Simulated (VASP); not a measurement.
# Cs2GaAgCl6 (Fm-3m) in VASP: further runs

The runs below take Cs2GaAgCl6 through single point, with PBEsol.

Program: VASP 6.6.1. These are calculated values, not measurements. Logs are shortened: lines on timing, memory, paths and dates and some standing lists are left out, and cuts for length are marked.

## Step 1: The cell of the first run

It takes space group Fm-3m (No. 225, cubic). The conventional cell has a = 10.141 Å, b = 10.141 Å, c = 10.141 Å, α = 90.00°, β = 90.00°, γ = 90.00°. Within 4.7 Å of Cs (site symmetry -43m) lie 12 Cl at 3.59 Å and 4 Ga at 4.39 Å and 4 Ag at 4.39 Å. Ga (site symmetry m-3m) has 6 Cl at 2.39 Å within 3.2 Å. Within 3.5 Å of Ag (site symmetry m-3m) lie 6 Cl at 2.68 Å. Within 3.2 Å of Cl (site symmetry 4mm) lie 1 Ga at 2.39 Å and 1 Ag at 2.68 Å.

## Step 2: Single point, PBEsol

Input file INCAR:

```
PREC     = Accurate       # precision mode
ENCUT    = 520            # plane-wave cutoff, eV
EDIFF    = 1E-6           # SCF threshold, eV
ISMEAR   = 0              # smearing method
SIGMA    = 0.02           # smearing width, eV
LREAL    = F              # projectors in reciprocal space
LASPH    = T              # aspherical terms in the spheres
NELM     = 100            # most SCF steps
ALGO     = Normal         # electronic algorithm
ISIF     = 2              # what is computed and relaxed
LWAVE    = F              # write WAVECAR
LCHARG   = F              # write CHGCAR
GGA      = PS             # functional
NBANDS   = 53             # bands
```

Input file KPOINTS:

```
regular mesh
0
Gamma
  6 6 6
```

Input file POSCAR:

```
Cs2GaAgCl6
1.0
    0.0000000000      5.0704463550      5.0704463550
    5.0704463550      0.0000000000      5.0704463550
    5.0704463550      5.0704463550      0.0000000000
Cs Ga Ag Cl
2 1 1 6
Direct
    0.7500000000      0.7500000000      0.7500000000
    0.2500000000      0.2500000000      0.2500000000
    0.0000000000      0.0000000000      0.0000000000
    0.5000000000      0.5000000000      0.5000000000
    0.7640939631      0.2359060369      0.2359060369
    0.2359060369      0.2359060369      0.7640939631
    0.2359060369      0.7640939631      0.7640939631
    0.2359060369      0.7640939631      0.2359060369
    0.7640939631      0.2359060369      0.7640939631
    0.7640939631      0.7640939631      0.2359060369
```

Potentials or basis: VASP PAW PBE potentials, release 64 (Cs_sv, Ga_d, Ag, Cl).

Command:

```console
$ cat potpaw_PBE.64/Cs_sv/POTCAR potpaw_PBE.64/Ga_d/POTCAR potpaw_PBE.64/Ag/POTCAR potpaw_PBE.64/Cl/POTCAR > POTCAR
$ mpirun -np 1 vasp_std > vasp.out
```

OUTCAR:

```text
PREC = Accurate
   ENCUT = 520
   EDIFF = 1E-6
   ISMEAR = 0
   LREAL = F
   LASPH = T
   NELM = 100
   ISIF = 2
   GGA = PS

 ion  position               nearest neighbor table
   1  0.750  0.750  0.750-
   2  0.250  0.250  0.250-
   3  0.000  0.000  0.000-   5 2.39   6 2.39   7 2.39   8 2.39   9 2.39  10 2.39
   4  0.500  0.500  0.500-   5 2.68   6 2.68   7 2.68   8 2.68   9 2.68  10 2.68
   5  0.764  0.236  0.236-   3 2.39   4 2.68
   6  0.236  0.236  0.764-   3 2.39   4 2.68
   7  0.236  0.764  0.764-   3 2.39   4 2.68
   8  0.236  0.764  0.236-   3 2.39   4 2.68
   9  0.764  0.236  0.764-   3 2.39   4 2.68
  10  0.764  0.764  0.236-   3 2.39   4 2.68

  LATTYP: Found a face centered cubic cell.
 ALAT       =    10.1408927100

  Lattice vectors:

 A1 = (   0.0000000000,   5.0704463550,   5.0704463550)
 A2 = (   5.0704463550,   0.0000000000,   5.0704463550)
 A3 = (   5.0704463550,   5.0704463550,   0.0000000000)

Analysis of symmetry for initial positions (statically):
=====================================================================
 Subroutine PRICEL returns:
 Original cell was already a primitive cell.

 Routine SETGRP: Setting up the symmetry group for a
 face centered cubic supercell.

 Subroutine GETGRP returns: Found 48 space group operations
 (whereof 48 operations were pure point group operations)
 out of a pool of 48 trial point group operations.

The static configuration has the point symmetry O_h .

Analysis of symmetry for dynamics (positions and initial velocities):
=====================================================================
 Subroutine PRICEL returns:
 Original cell was already a primitive cell.

 Routine SETGRP: Setting up the symmetry group for a
 face centered cubic supercell.

 Subroutine GETGRP returns: Found 48 space group operations
 (whereof 48 operations were pure point group operations)
 out of a pool of 48 trial point group operations.

The dynamic configuration has the point symmetry O_h .

 Subroutine INISYM returns: Found 48 space group operations
 (whereof 48 operations are pure point group operations),
 and found     1 'primitive' translations

----------------------------------------------------------------------------------------

                                     Primitive cell

  volume of cell :     260.7165

  direct lattice vectors                    reciprocal lattice vectors
     0.000000000  5.070446355  5.070446355    -0.098610648  0.098610648  0.098610648
     5.070446355  0.000000000  5.070446355     0.098610648 -0.098610648  0.098610648
     5.070446355  5.070446355  0.000000000     0.098610648  0.098610648 -0.098610648

  length of vectors
     7.170694003  7.170694003  7.170694003     0.170798652  0.170798652  0.170798652

  position of ions in fractional coordinates (direct lattice)
     0.750000000  0.750000000  0.750000000
     0.250000000  0.250000000  0.250000000
     0.000000000  0.000000000  0.000000000
     0.500000000  0.500000000  0.500000000
     0.764093963  0.235906037  0.235906037
     0.235906037  0.235906037  0.764093963
     0.235906037  0.764093963  0.764093963
     0.235906037  0.764093963  0.235906037
     0.764093963  0.235906037  0.764093963
     0.764093963  0.764093963  0.235906037

  ion indices of the primitive-cell ions
   primitive index   ion index
                 1           1
                 2           2
                 3           3
                 4           4
                 5           5
                 6           6
                 7           7
                 8           8
                 9           9
                10          10

----------------------------------------------------------------------------------------

 KPOINTS: regular mesh

Automatic generation of k-mesh.
 Grid dimensions read from file:
 generate k-points for:    6    6    6

 Generating k-lattice:

  Cartesian coordinates                     Fractional coordinates (reciprocal lattice)
    -0.016435108  0.016435108  0.016435108     0.166666667  0.000000000  0.000000000
     0.016435108 -0.016435108  0.016435108     0.000000000  0.166666667  0.000000000
     0.016435108  0.016435108 -0.016435108     0.000000000  0.000000000  0.166666667

  Length of vectors
     0.028466442  0.028466442  0.028466442

  Shift w.r.t. Gamma in fractional coordinates (k-lattice)
     0.000000000  0.000000000  0.000000000

 Subroutine IBZKPT returns following result:
 ===========================================

 Found     16 irreducible k-points:

 Following reciprocal coordinates:
            Coordinates               Weight
  0.000000  0.000000  0.000000      1.000000
  0.166667  0.000000  0.000000      8.000000
  0.333333  0.000000  0.000000      8.000000
  0.500000  0.000000  0.000000      4.000000
  0.166667  0.166667  0.000000      6.000000
  0.333333  0.166667  0.000000     24.000000
[... 8 lines left out ...]
 -0.333333  0.333333  0.166667     24.000000
 -0.333333  0.500000  0.166667     12.000000
   k-points           NKPTS =     16   k-points in BZ     NKDIM =     16   number of bands    NBANDS=     53
   number of dos      NEDOS =    301   number of ions     NIONS =     10
   total plane-waves  NPLWV = 157464
   dimension x,y,z NGX =    54 NGY =   54 NGZ =   54
   dimension x,y,z NGXF=   108 NGYF=  108 NGZF=  108
   ions per type =               2   1   1   6
   NGX,Y,Z   is equivalent  to a cutoff of  12.52, 12.52, 12.52 a.u.
   NGXF,Y,Z  is equivalent  to a cutoff of  25.04, 25.04, 25.04 a.u.
 SYSTEM =  unknown system
   PREC   = accura    normal or accurate (medium, high low for compatibility)
   ISTART =      0    job   : 0-new  1-cont  2-samecut
   ICHARG =      2    charge: 1-file 2-atom 10-const
   ISPIN  =      1    spin polarized calculation?
   LNONCOLLINEAR =      F non collinear calculations
   LSORBIT =      F    spin-orbit coupling
   LASPH  =      T    aspherical Exc in radial PAW
   ENCUT  =  520.0 eV  38.22 Ry    6.18 a.u.  13.33 13.33 13.33*2*pi/ulx,y,z
   NELM   =    100;   NELMIN=  2; NELMDL= -5     # of ELM steps
   EDIFF  = 0.1E-05   stopping-criterion for ELM
   LREAL  =      F    real-space projection
   EDIFFG = 0.1E-04   stopping-criterion for IOM
   NSW    =      0    number of steps for IOM
   IBRION =     -1    ionic relax: 0-MD 1-quasi-New 2-CG
   NFREE  =      0    steps in history (QN), initial steepest desc. (CG)
   ISIF   =      2    stress and relaxation
   ISYM   =      2    0-nonsym 1-usesym 2-fastsym
   POTIM  = 0.5000    time-step for ionic-motion
   TEBEG  =    0.0;   TEEND  =   0.0 temperature during run
   PSTRESS=    0.0 pullay stress
   NELECT =      84.0000    total number of electrons
   NUPDOWN=      -1.0000    fix difference up-down
   EMIN   =  10.00;   EMAX   =-10.00  energy-range for DOS
   EFERMI =   0.00;   METHOD = LEGACY
   ISMEAR =     0;   SIGMA  =   0.02  broadening in eV -4-tet -1-fermi 0-gaus
   EFERMI_NEDOS =   21; number of points for ismear=-14 and -15
   IALGO  =     38    algorithm
   IMIX   =      4    mixing-type and parameters
     AMIX     =   0.40;   BMIX     =  1.00
     AMIX_MAG =   1.60;   BMIX_MAG =  1.00
  volume/ion in A,a.u.               =      26.07       175.94
  Fermi-wavevector in a.u.,A,eV,Ry     =   1.122307  2.120853 17.137536  1.259573
  Thomas-Fermi vector in A             =   2.258966
   LORBIT       =      0    0 simple, 1 ext, 2 COOP (PROOUT), +10 PAW based schemes
   GGA     = PS    functional components
   LHFCALC =     F    Hartree Fock is set to
   AEXX    =    0.0000 exact exchange contribution
   IVDW    =     0    specifies the selected vdW correction
   LEPSILON=     F    determine dielectric tensor
   LRPA    =     F    only Hartree local field effects (RPA)
 non-spin polarized calculation
 Gauss-broadening in eV      SIGMA  =   0.02
  energy-cutoff  :      520.00
  volume of cell :      260.72
 maximum number of plane-waves:      7046
 NGX is ok and might be reduce to    54
   NGX = 27   NGY = 27   NGZ = 27

 number of electron      84.0000007 magnetization

 Free energy of the ion-electron system (eV)
  ---------------------------------------------------
  ext. energy  EPLUGINS =         0.00000000
  ---------------------------------------------------
  free energy    TOTEN  =       -34.20237789 eV

  energy without entropy =      -34.20237789  energy(sigma->0) =      -34.20237789

 E-fermi :   1.5773     XC(G=0):  -9.2121

 val. band max:        1.4732575456   @ k =   0.0000   0.0000   0.0000
 cond. band min:       2.2027267303   @ k =   0.0000   0.0000   0.0000
 fundamental gap:      0.7294691847
 Fermi energy:         1.5773170124

 k-point     1 :       0.0000    0.0000    0.0000
  band No.  band energies     occupation
      1     -17.9520      2.00000
      2     -17.9166      2.00000
      3     -13.1481      2.00000
      4     -13.1445      2.00000
      5     -13.1445      2.00000
      6     -12.6351      2.00000
[... 45 lines left out ...]
     52       8.2036      0.00000
     53       8.5755      0.00000

 k-point     2 :       0.1667    0.0000    0.0000
  band No.  band energies     occupation
      1     -17.9490      2.00000
      2     -17.9183      2.00000
      3     -13.1470      2.00000
      4     -13.1470      2.00000
      5     -13.1295      2.00000
      6     -12.6350      2.00000
[... 45 lines left out ...]
     52       8.3896      0.00000
     53       8.5857      0.00000
[... 726 lines left out ...]
     52       9.1314      0.00000
     53       9.4117      0.00000

 k-point    16 :      -0.3333    0.5000    0.1667
  band No.  band energies     occupation
      1     -17.9333      2.00000
      2     -17.9276      2.00000
      3     -13.1886      2.00000
      4     -13.1483      2.00000
      5     -13.0441      2.00000
      6     -12.6349      2.00000
[... 45 lines left out ...]
     52       9.2046      0.00000
     53       9.3945      0.00000

------------------------ aborting loop because EDIFF is reached ----------------------------------------

  FORCE on cell =-STRESS in cart. coord.  units (eV):
  Direction    XX          YY          ZZ          XY          YZ          ZX
  --------------------------------------------------------------------------------------
  -------------------------------------------------------------------------------------
  Total       -0.0228642     -0.0228642     -0.0228642      0.0000000     -0.0000000      0.0000000
  in kB       -0.1405068     -0.1405068     -0.1405068      0.0000000     -0.0000000      0.0000000
  external PRESSURE =      -0.1405068 kB  Pullay stress =       0.0000000 kB

 VOLUME and BASIS-vectors are now :
 -----------------------------------------------------------------------------
  energy-cutoff  :      520.00
  volume of cell :      260.72
      direct lattice vectors                 reciprocal lattice vectors
     0.000000000  5.070446355  5.070446355    -0.098610648  0.098610648  0.098610648
     5.070446355  0.000000000  5.070446355     0.098610648 -0.098610648  0.098610648
     5.070446355  5.070446355  0.000000000     0.098610648  0.098610648 -0.098610648

 POSITION                                       TOTAL-FORCE (eV/Angst)
 -----------------------------------------------------------------------------------
      7.60567      7.60567      7.60567         0.000000      0.000000      0.000000
      2.53522      2.53522      2.53522         0.000000      0.000000      0.000000
      0.00000      0.00000      0.00000         0.000000      0.000000      0.000000
      5.07045      5.07045      5.07045         0.000000      0.000000      0.000000
      2.39230      5.07045      5.07045         0.005206      0.000000      0.000000
      5.07045      5.07045      2.39230         0.000000      0.000000      0.005206
      7.74859      5.07045      5.07045        -0.005206      0.000000      0.000000
      5.07045      2.39230      5.07045         0.000000      0.005206      0.000000
      5.07045      7.74859      5.07045         0.000000     -0.005206      0.000000
      5.07045      5.07045      7.74859         0.000000      0.000000     -0.005206
 -----------------------------------------------------------------------------------
    total drift:                                0.000000      0.000000     -0.000000

  FREE ENERGIE OF THE ION-ELECTRON SYSTEM (eV)
  ---------------------------------------------------
  free  energy   TOTEN  =       -34.2023778912 eV

  energy  without entropy=      -34.2023778912  energy(sigma->0) =      -34.20237789
```

It took 3.4 min on 1 thread of AMD EPYC 7R13 (Zen 3), shared host; peak memory 0.49 GiB.

Results:

| Property | Result |
| --- | --- |
| Free energy | -34.2024 eV |
| Pressure | 0.0 GPa |
| Largest force | 0.005 eV/Å |
| Band gap on the k mesh | 0.73 eV |

Forces in eV/Å, atoms in the order of the input:
```
Cs   0.000  0.000  0.000
Cs   0.000  0.000  0.000
Ga   0.000  0.000  0.000
Ag   0.000  0.000  0.000
Cl   0.005  0.000  0.000
Cl   0.000  0.000  0.005
Cl  -0.005  0.000  0.000
Cl   0.000  0.005  0.000
Cl   0.000 -0.005  0.000
Cl   0.000  0.000 -0.005
```

Levels at points of the mesh, in eV from the valence-band top:
| k point | band 40 | band 41 | band 42 | band 43 | band 44 | band 45 |
| --- | --- | --- | --- | --- | --- | --- |
| (0.00, 0.00, 0.00) | -0.79 | 0.00 | 0.00 | 0.73 | 5.22 | 5.22 |
| (0.50, 0.00, 0.00) | -1.05 | -0.51 | -0.51 | 2.59 | 3.75 | 6.54 |
| (0.50, 0.50, 0.00) | -0.89 | -0.82 | 0.00 | 3.41 | 5.72 | 6.36 |

Caveat: the PAW data sets were made with another functional, which shifts forces and pressure a little; spin-orbit coupling is left out, which moves the levels of the heavy elements. A k mesh can miss the band edges.

## Step 3: Single point, PBEsol

Input file INCAR:

```
SYSTEM = Cs2GaAgCl6
ALGO     = Normal         ! electronic algorithm
EDIFF    = 1E-7           ! SCF threshold, eV
ENCUT    = 520            ! plane-wave cutoff, eV
GGA      = PS             ! functional
ISIF     = 2              ! what is computed and relaxed
ISMEAR   = 0              ! smearing method
LASPH    = .TRUE.         ! aspherical terms in the spheres
LCHARG   = .TRUE.         ! write CHGCAR
LELF     = .TRUE.         ! ELF
LREAL    = .FALSE.        ! projectors in reciprocal space
LVHAR    = .TRUE.       
LWAVE    = .FALSE.        ! write WAVECAR
NBANDS   = 53             ! bands
NELM     = 60             ! most SCF steps
PREC     = Accurate       ! precision mode
SIGMA    = 0.05           ! smearing width, eV
```

Input file KPOINTS:

```
k-points
0
G
  6 6 6
  0 0 0
```

POSCAR is that of step 2.

Potentials or basis: VASP PAW PBE potentials, release 64 (Cs_sv, Ga_d, Ag, Cl).

Command:

```console
$ cat potpaw_PBE.64/Cs_sv/POTCAR potpaw_PBE.64/Ga_d/POTCAR potpaw_PBE.64/Ag/POTCAR potpaw_PBE.64/Cl/POTCAR > POTCAR
$ mpirun -np 1 vasp_std > vasp.out
```

OUTCAR:

```text
SYSTEM = Cs2GaAgCl6
   EDIFF = 1E-7
   ENCUT = 520
   GGA = PS
   ISIF = 2
   ISMEAR = 0
   LASPH = .TRUE.
   LREAL = .FALSE.
   NELM = 60
   PREC = Accurate

 ion  position               nearest neighbor table
   1  0.750  0.750  0.750-
   2  0.250  0.250  0.250-
   3  0.000  0.000  0.000-   5 2.39   6 2.39   7 2.39   8 2.39   9 2.39  10 2.39
   4  0.500  0.500  0.500-   5 2.68   6 2.68   7 2.68   8 2.68   9 2.68  10 2.68
   5  0.764  0.236  0.236-   3 2.39   4 2.68
   6  0.236  0.236  0.764-   3 2.39   4 2.68
   7  0.236  0.764  0.764-   3 2.39   4 2.68
   8  0.236  0.764  0.236-   3 2.39   4 2.68
   9  0.764  0.236  0.764-   3 2.39   4 2.68
  10  0.764  0.764  0.236-   3 2.39   4 2.68

  LATTYP: Found a face centered cubic cell.
 ALAT       =    10.1408927100

  Lattice vectors:

 A1 = (   0.0000000000,   5.0704463550,   5.0704463550)
 A2 = (   5.0704463550,   0.0000000000,   5.0704463550)
 A3 = (   5.0704463550,   5.0704463550,   0.0000000000)

[... 187 lines left out ...]
 Fermi energy:         1.7592002000

 k-point     1 :       0.0000    0.0000    0.0000
  band No.  band energies     occupation
      1     -17.9520      2.00000
      2     -17.9166      2.00000
      3     -13.1481      2.00000
      4     -13.1445      2.00000
      5     -13.1445      2.00000
      6     -12.6351      2.00000
[... 885 lines left out ...]
     52       9.2046      0.00000
     53       9.3945      0.00000

------------------------ aborting loop because EDIFF is reached ----------------------------------------

  FORCE on cell =-STRESS in cart. coord.  units (eV):
  Direction    XX          YY          ZZ          XY          YZ          ZX
  --------------------------------------------------------------------------------------
  -------------------------------------------------------------------------------------
  Total       -0.0230879     -0.0230879     -0.0230879      0.0000000      0.0000000      0.0000000
  in kB       -0.1418814     -0.1418814     -0.1418814      0.0000000      0.0000000      0.0000000
  external PRESSURE =      -0.1418814 kB  Pullay stress =       0.0000000 kB

 VOLUME and BASIS-vectors are now :
 -----------------------------------------------------------------------------
  energy-cutoff  :      520.00
  volume of cell :      260.72
      direct lattice vectors                 reciprocal lattice vectors
     0.000000000  5.070446355  5.070446355    -0.098610648  0.098610648  0.098610648
     5.070446355  0.000000000  5.070446355     0.098610648 -0.098610648  0.098610648
     5.070446355  5.070446355  0.000000000     0.098610648  0.098610648 -0.098610648

 POSITION                                       TOTAL-FORCE (eV/Angst)
 -----------------------------------------------------------------------------------
      7.60567      7.60567      7.60567         0.000000      0.000000     -0.000000
      2.53522      2.53522      2.53522         0.000000      0.000000      0.000000
      0.00000      0.00000      0.00000        -0.000000     -0.000000     -0.000000
      5.07045      5.07045      5.07045        -0.000000      0.000000     -0.000000
      2.39230      5.07045      5.07045         0.005106      0.000000      0.000000
      5.07045      5.07045      2.39230        -0.000000      0.000000      0.005106
      7.74859      5.07045      5.07045        -0.005106      0.000000      0.000000
      5.07045      2.39230      5.07045        -0.000000      0.005106      0.000000
      5.07045      7.74859      5.07045        -0.000000     -0.005106      0.000000
      5.07045      5.07045      7.74859        -0.000000      0.000000     -0.005106
 -----------------------------------------------------------------------------------
    total drift:                                0.000000      0.000000     -0.000000

  FREE ENERGIE OF THE ION-ELECTRON SYSTEM (eV)
  ---------------------------------------------------
  free  energy   TOTEN  =       -34.2023778944 eV

  energy  without entropy=      -34.2023778944  energy(sigma->0) =      -34.20237789
```

It took 3.6 min on 1 thread of AMD EPYC 7R13 (Zen 3), shared host; peak memory 0.49 GiB.

What came out:

```
Free energy            : -34.2024 eV
Pressure               : 0.0 GPa
Largest force          : 0.005 eV/Å
Band gap on the k mesh : 0.73 eV
```

Forces on the atoms (eV/Å):
```
Cs   0.000  0.000  0.000
Cs   0.000  0.000  0.000
Ga   0.000  0.000  0.000
Ag   0.000  0.000  0.000
Cl   0.005  0.000  0.000
Cl   0.000  0.000  0.005
Cl  -0.005  0.000  0.000
Cl   0.000  0.005  0.000
Cl   0.000 -0.005  0.000
Cl   0.000  0.000 -0.005
```

Caveat: the PAW data sets were made with another functional, which shifts forces and pressure a little; spin-orbit coupling is left out, which moves the levels of the heavy elements. A k mesh can miss the band edges.
